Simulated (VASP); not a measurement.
# Ti2SnC (P6_3/mmc) in VASP: single point with PBEsol

Aim: the single point of Ti2SnC with PBEsol.

Program: VASP 6.6.1. These are calculated values, not measurements. Logs are shortened: lines on timing, memory, paths and dates and some standing lists are left out, and cuts for length are marked.

## 1. The cell of the first run

It takes space group P6_3/mmc (No. 194, hexagonal). Conventional cell: a = 3.140 Å, b = 3.140 Å, c = 13.629 Å, α = 90.00°, β = 90.00°, γ = 120.00°. Within 3.0 Å of Ti (site symmetry 3m) lie 3 C at 2.12 Å and 3 Ti at 2.86 Å and 3 Sn at 2.93 Å. Within 3.9 Å of Sn (site symmetry -6m2) lie 6 Ti at 2.93 Å and 6 Sn at 3.14 Å and 6 C at 3.86 Å. C (site symmetry -3m) has 6 Ti at 2.12 Å within 2.8 Å.

## 2. Single point, PBEsol

POSCAR reads:

```
Ti2SnC
1.0
    3.1395666070      0.0000000000      0.0000000000
   -1.5697833035      2.7189444386      0.0000000000
    0.0000000000      0.0000000000     13.6289041388
Ti Sn C
4 2 2
Direct
    0.3333333333      0.6666666667      0.0811081362
    0.3333333333      0.6666666667      0.4188918638
    0.6666666667      0.3333333333      0.5811081362
    0.6666666667      0.3333333333      0.9188918638
    0.3333333333      0.6666666667      0.7500000000
    0.6666666667      0.3333333333      0.2500000000
    0.0000000000      0.0000000000      0.0000000000
    0.0000000000      0.0000000000      0.5000000000
```

INCAR.step1 reads:

```
PREC = Accurate ; ENCUT = 520
EDIFF = 1E-7 ; ISMEAR = 0
SIGMA = 0.1 ; LREAL = False
LASPH = True ; NELM = 60
ALGO = Normal ; ISIF = 2
LWAVE = False ; LCHARG = True
LMAXMIX = 4 ; GGA = PS
NBANDS = 52
```

KPOINTS.step1 reads:

```
regular mesh
0
Gamma
  12 12 4
```

INCAR.step2 reads:

```
PREC = Accurate ; ENCUT = 520
EDIFF = 1E-7 ; ISMEAR = -5
SIGMA = 0.1 ; LREAL = False
LASPH = True ; NELM = 60
ALGO = Normal ; ISIF = 2
LWAVE = False ; LCHARG = False
LMAXMIX = 4 ; GGA = PS
LORBIT = 11 ; NBANDS = 52
NEDOS = 1001 ; ICHARG = 11
```

KPOINTS.step2 reads:

```
regular mesh
0
Gamma
  18 18 6
```

Potentials or basis: VASP PAW PBE potentials, release 64 (Ti_sv, Sn_d, C).

The run is started by

```bash
$ cat potpaw_PBE.64/Ti_sv/POTCAR potpaw_PBE.64/Sn_d/POTCAR potpaw_PBE.64/C/POTCAR > POTCAR
$ cp INCAR.step1 INCAR
$ cp KPOINTS.step1 KPOINTS
$ mpirun -np 1 vasp_std > vasp.out
$ cp INCAR.step2 INCAR
$ cp KPOINTS.step2 KPOINTS
$ mpirun -np 1 vasp_std > vasp.out
```

OUTCAR:

```text
PREC = Accurate
   ENCUT = 520
   EDIFF = 1E-7
   ISMEAR = -5
   LREAL = False
   LASPH = True
   NELM = 60
   ISIF = 2
   GGA = PS
   LORBIT = 11
   ICHARG = 11

 ion  position               nearest neighbor table
   1  0.333  0.667  0.081-   7 2.12   7 2.12   7 2.12   4 2.86   4 2.86   4 2.86   6 2.93   6 2.93
                             6 2.93
   2  0.333  0.667  0.419-   8 2.12   8 2.12   8 2.12   3 2.86   3 2.86   3 2.86   6 2.93   6 2.93
                             6 2.93
   3  0.667  0.333  0.581-   8 2.12   8 2.12   8 2.12   2 2.86   2 2.86   2 2.86   5 2.93   5 2.93
                             5 2.93
   4  0.667  0.333  0.919-   7 2.12   7 2.12   7 2.12   1 2.86   1 2.86   1 2.86   5 2.93   5 2.93
                             5 2.93
   5  0.333  0.667  0.750-   3 2.93   4 2.93   3 2.93   4 2.93   3 2.93   4 2.93
   6  0.667  0.333  0.250-   1 2.93   2 2.93   1 2.93   2 2.93   1 2.93   2 2.93
   7  0.000  0.000  0.000-   1 2.12   4 2.12   4 2.12   1 2.12   4 2.12   1 2.12
   8  0.000  0.000  0.500-   2 2.12   3 2.12   3 2.12   2 2.12   3 2.12   2 2.12

  LATTYP: Found a hexagonal cell.
 ALAT       =     3.1395666070
 C/A-ratio  =     4.3410144917

  Lattice vectors:

 A1 = (   3.1395666070,   0.0000000000,   0.0000000000)
 A2 = (  -1.5697833035,   2.7189444386,   0.0000000000)
 A3 = (   0.0000000000,   0.0000000000,  13.6289041388)

Analysis of symmetry for initial positions (statically):
=====================================================================
 Subroutine PRICEL returns:
 Original cell was already a primitive cell.

 Routine SETGRP: Setting up the symmetry group for a
 hexagonal supercell.

 Subroutine GETGRP returns: Found 24 space group operations
 (whereof 12 operations were pure point group operations)
 out of a pool of 24 trial point group operations.

The static configuration has the point symmetry D_3d.
 The point group associated with its full space group is D_6h.

Analysis of symmetry for dynamics (positions and initial velocities):
=====================================================================
 Subroutine PRICEL returns:
 Original cell was already a primitive cell.

 Routine SETGRP: Setting up the symmetry group for a
 hexagonal supercell.

 Subroutine GETGRP returns: Found 24 space group operations
 (whereof 12 operations were pure point group operations)
 out of a pool of 24 trial point group operations.

The dynamic configuration has the point symmetry D_3d.
 The point group associated with its full space group is D_6h.

[... 129 lines left out ...]
   IALGO  =     38    algorithm
   IMIX   =      4    mixing-type and parameters
     AMIX     =   0.40;   BMIX     =  1.00
     AMIX_MAG =   1.60;   BMIX_MAG =  1.00
  volume/ion in A,a.u.               =      14.54        98.14
  Fermi-wavevector in a.u.,A,eV,Ry     =   1.468670  2.775384 29.347658  2.156992
  Thomas-Fermi vector in A             =   2.584140
   LORBIT       =     11    0 simple, 1 ext, 2 COOP (PROOUT), +10 PAW based schemes
   GGA     = PS    functional components
   LHFCALC =     F    Hartree Fock is set to
   AEXX    =    0.0000 exact exchange contribution
   IVDW    =     0    specifies the selected vdW correction
   LEPSILON=     F    determine dielectric tensor
   LRPA    =     F    only Hartree local field effects (RPA)
 non-spin polarized calculation
 Fermi weights with tetrahedron method with Bloechl corrections
  energy-cutoff  :      520.00
  volume of cell :      116.34
 maximum number of plane-waves:      3158
 NGX is ok and might be reduce to    24

 number of electron      84.0000035 magnetization

 Free energy of the ion-electron system (eV)
  ---------------------------------------------------
  ext. energy  EPLUGINS =         0.00000000
  ---------------------------------------------------
  free energy    TOTEN  =       -67.66315297 eV

  energy without entropy =      -67.66315297  energy(sigma->0) =      -67.66315297

 E-fermi :  10.0766     XC(G=0): -12.1219

 val. band max:       10.0834772911   @ k =   0.1111   0.0000   0.3333
 cond. band min:       9.9890524171   @ k =   0.1667   0.1667   0.5000
 fundamental gap:     -0.0944248741
 Fermi energy:        10.0765864884

 k-point     1 :       0.0000    0.0000    0.0000
  band No.  band energies     occupation
      1     -46.6742      2.00000
      2     -46.6740      2.00000
      3     -46.5920      2.00000
      4     -46.5919      2.00000
      5     -23.3233      2.00000
      6     -23.3197      2.00000
[... 1309 lines left out ...]
     51      12.6134      0.00000
     52      12.7701      0.00000

 [... further k-points ...]

------------------------ aborting loop because EDIFF is reached ----------------------------------------

  FORCE on cell =-STRESS in cart. coord.  units (eV):
  Direction    XX          YY          ZZ          XY          YZ          ZX
  --------------------------------------------------------------------------------------
  -------------------------------------------------------------------------------------
  Total       -0.0419877     -0.0419877      0.1611838      0.0000000     -0.0000000     -0.0000000
  in kB       -0.5782320     -0.5782320      2.2197349      0.0000000     -0.0000000     -0.0000000
  external PRESSURE =       0.3544236 kB  Pullay stress =       0.0000000 kB

 VOLUME and BASIS-vectors are now :
 -----------------------------------------------------------------------------
  energy-cutoff  :      520.00
  volume of cell :      116.34
      direct lattice vectors                 reciprocal lattice vectors
     3.139566607  0.000000000  0.000000000     0.318515300  0.183894894  0.000000000
    -1.569783303  2.718944439  0.000000000     0.000000000  0.367789788  0.000000000
     0.000000000  0.000000000 13.628904139     0.000000000  0.000000000  0.073373471

 POSITION                                       TOTAL-FORCE (eV/Angst)
 -----------------------------------------------------------------------------------
     -0.00000      1.81263      1.10542        -0.000000      0.000000      0.009052
     -0.00000      1.81263      5.70904        -0.000000      0.000000     -0.009052
      1.56978      0.90631      7.91987         0.000000      0.000000      0.009052
      1.56978      0.90631     12.52349         0.000000     -0.000000     -0.009052
     -0.00000      1.81263     10.22168        -0.000000      0.000000      0.000000
      1.56978      0.90631      3.40723         0.000000      0.000000      0.000000
      0.00000      0.00000      0.00000         0.000000      0.000000      0.000000
      0.00000      0.00000      6.81445         0.000000      0.000000      0.000000
 -----------------------------------------------------------------------------------
    total drift:                                0.000000     -0.000000      0.000000

  FREE ENERGIE OF THE ION-ELECTRON SYSTEM (eV)
  ---------------------------------------------------
  free  energy   TOTEN  =       -67.6631529694 eV

  energy  without entropy=      -67.6631529694  energy(sigma->0) =      -67.66315297

 total charge

# of ion       s       p       d       tot
------------------------------------------
    1        2.192   6.189   1.992  10.374
    2        2.192   6.189   1.992  10.374
    3        2.192   6.189   1.992  10.374
    4        2.192   6.189   1.992  10.374
    5        1.174   1.283  10.012  12.469
    6        1.174   1.283  10.012  12.469
    7        0.884   1.524   0.000   2.408
    8        0.884   1.524   0.000   2.408
--------------------------------------------------
tot         12.887  30.370  27.994  71.250
```

OSZICAR.step1:

```text
N       E                     dE             d eps       ncg     rms          rms(c)
DAV:   1     0.111762954600E+04    0.11176E+04   -0.41010E+04  5936   0.235E+03
DAV:   2     0.118453146323E+03   -0.99918E+03   -0.97750E+03  5928   0.661E+02
DAV:   3    -0.611085852228E+02   -0.17956E+03   -0.17415E+03  7800   0.235E+02
DAV:   4    -0.819416100775E+02   -0.20833E+02   -0.20569E+02  8536   0.742E+01
DAV:   5    -0.834287087584E+02   -0.14871E+01   -0.14849E+01  9480   0.170E+01    0.311E+01
DAV:   6    -0.678557674867E+02    0.15573E+02   -0.11877E+02  8220   0.531E+01    0.870E+00
DAV:   7    -0.677283749670E+02    0.12739E+00   -0.13187E+01  8296   0.177E+01    0.562E+00
DAV:   8    -0.676681959424E+02    0.60179E-01   -0.11066E+00  8520   0.541E+00    0.173E+00
DAV:   9    -0.676548516945E+02    0.13344E-01   -0.21409E-01  8076   0.238E+00    0.820E-01
DAV:  10    -0.676615305489E+02   -0.66789E-02   -0.59486E-02  9044   0.109E+00    0.364E-01
DAV:  11    -0.676602609568E+02    0.12696E-02   -0.14985E-02  8448   0.560E-01    0.957E-02
DAV:  12    -0.676604634535E+02   -0.20250E-03   -0.91940E-04  7692   0.173E-01    0.255E-02
DAV:  13    -0.676604527967E+02    0.10657E-04   -0.13711E-04  8656   0.543E-02    0.104E-02
DAV:  14    -0.676604506048E+02    0.21919E-05   -0.82724E-06  8244   0.158E-02    0.392E-03
DAV:  15    -0.676604503323E+02    0.27246E-06   -0.14451E-06  7320   0.667E-03    0.176E-03
DAV:  16    -0.676604504409E+02   -0.10857E-06   -0.70687E-07  6356   0.491E-03    0.417E-04
DAV:  17    -0.676604503911E+02    0.49782E-07   -0.49310E-08  3944   0.150E-03
   1 F= -.67660450E+02 E0= -.67650142E+02  d E =-.206166E-01
```

Wall time 31 min (1 thread of Oxide Virtual Turin-like, shared host); peak memory 0.71 GiB.

Results:

| Item | Value |
| --- | --- |
| Valence electrons inside the program's atomic spheres | Ti 10.37; Sn 12.47; C 2.41 |

Caveat: the PAW data sets were made with another functional, which shifts forces and pressure a little; spin-orbit coupling is left out, which moves the levels of the heavy elements; tetrahedron occupations give inexact forces and stress in metals.
